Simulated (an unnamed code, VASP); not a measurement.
# Li2Pd in VASP and in the unnamed code

```
Li Pd
1.0
     4.28232    0.00000    0.00000
    -2.14116    3.70860    0.00000
     0.00000    0.00000    2.76785
Li Pd
2 1
Direct
  0.33333 0.66667 0.50000
  0.66667 0.33333 0.50000
  0.00000 0.00000 0.00000
```

Change from the starting cell: volume scaled by 1.04, crystal datasets.

Alike in both runs: task electric field gradients; functional LDA; k mesh 11 × 11 × 15; occupations fermi-dirac, width 0.08 eV; no spin polarisation.

|  | VASP | unnamed code |
| --- | --- | --- |
| version | VASP 6.6.1 | unnamed code |
| potentials or method | VASP PAW LDA potentials, release 64 (Li_sv, Pd), cutoff 520 eV | all-electron PAW with datasets made for the crystal, scalar-relativistic |

|  | VASP | unnamed code | unnamed code less VASP |
| --- | --- | --- | --- |
| Vzz of the field gradient on the site that differs most (V/Å²) | -72.3 | -68.0 | +4.28 |

The unnamed code ran all-electron here, so the differences hold the error of VASP's frozen core and of both bases. The unnamed code warned: «gradients_without_spin_orbit».

Time and hardware:

|  | VASP | unnamed code |
| --- | --- | --- |
| wall time | not given | 10 s |
| run on | 1 core | 1 thread |
| processor | Intel Xeon 6975P-C (Granite Rapids) | Intel Xeon 6975P-C (Granite Rapids) |
| launch command | `mpirun -np 1 vasp_std > vasp.out` | `dft run input.yaml --threads 1 --pin off --max-ram 4096MiB --backend cpu --events-out ev --progress --plain --runs-dir out` |

Each run was timed once on a host shared with other jobs, which can slow it. A run may also have computed things that aren't shown. The unnamed code was a development build.
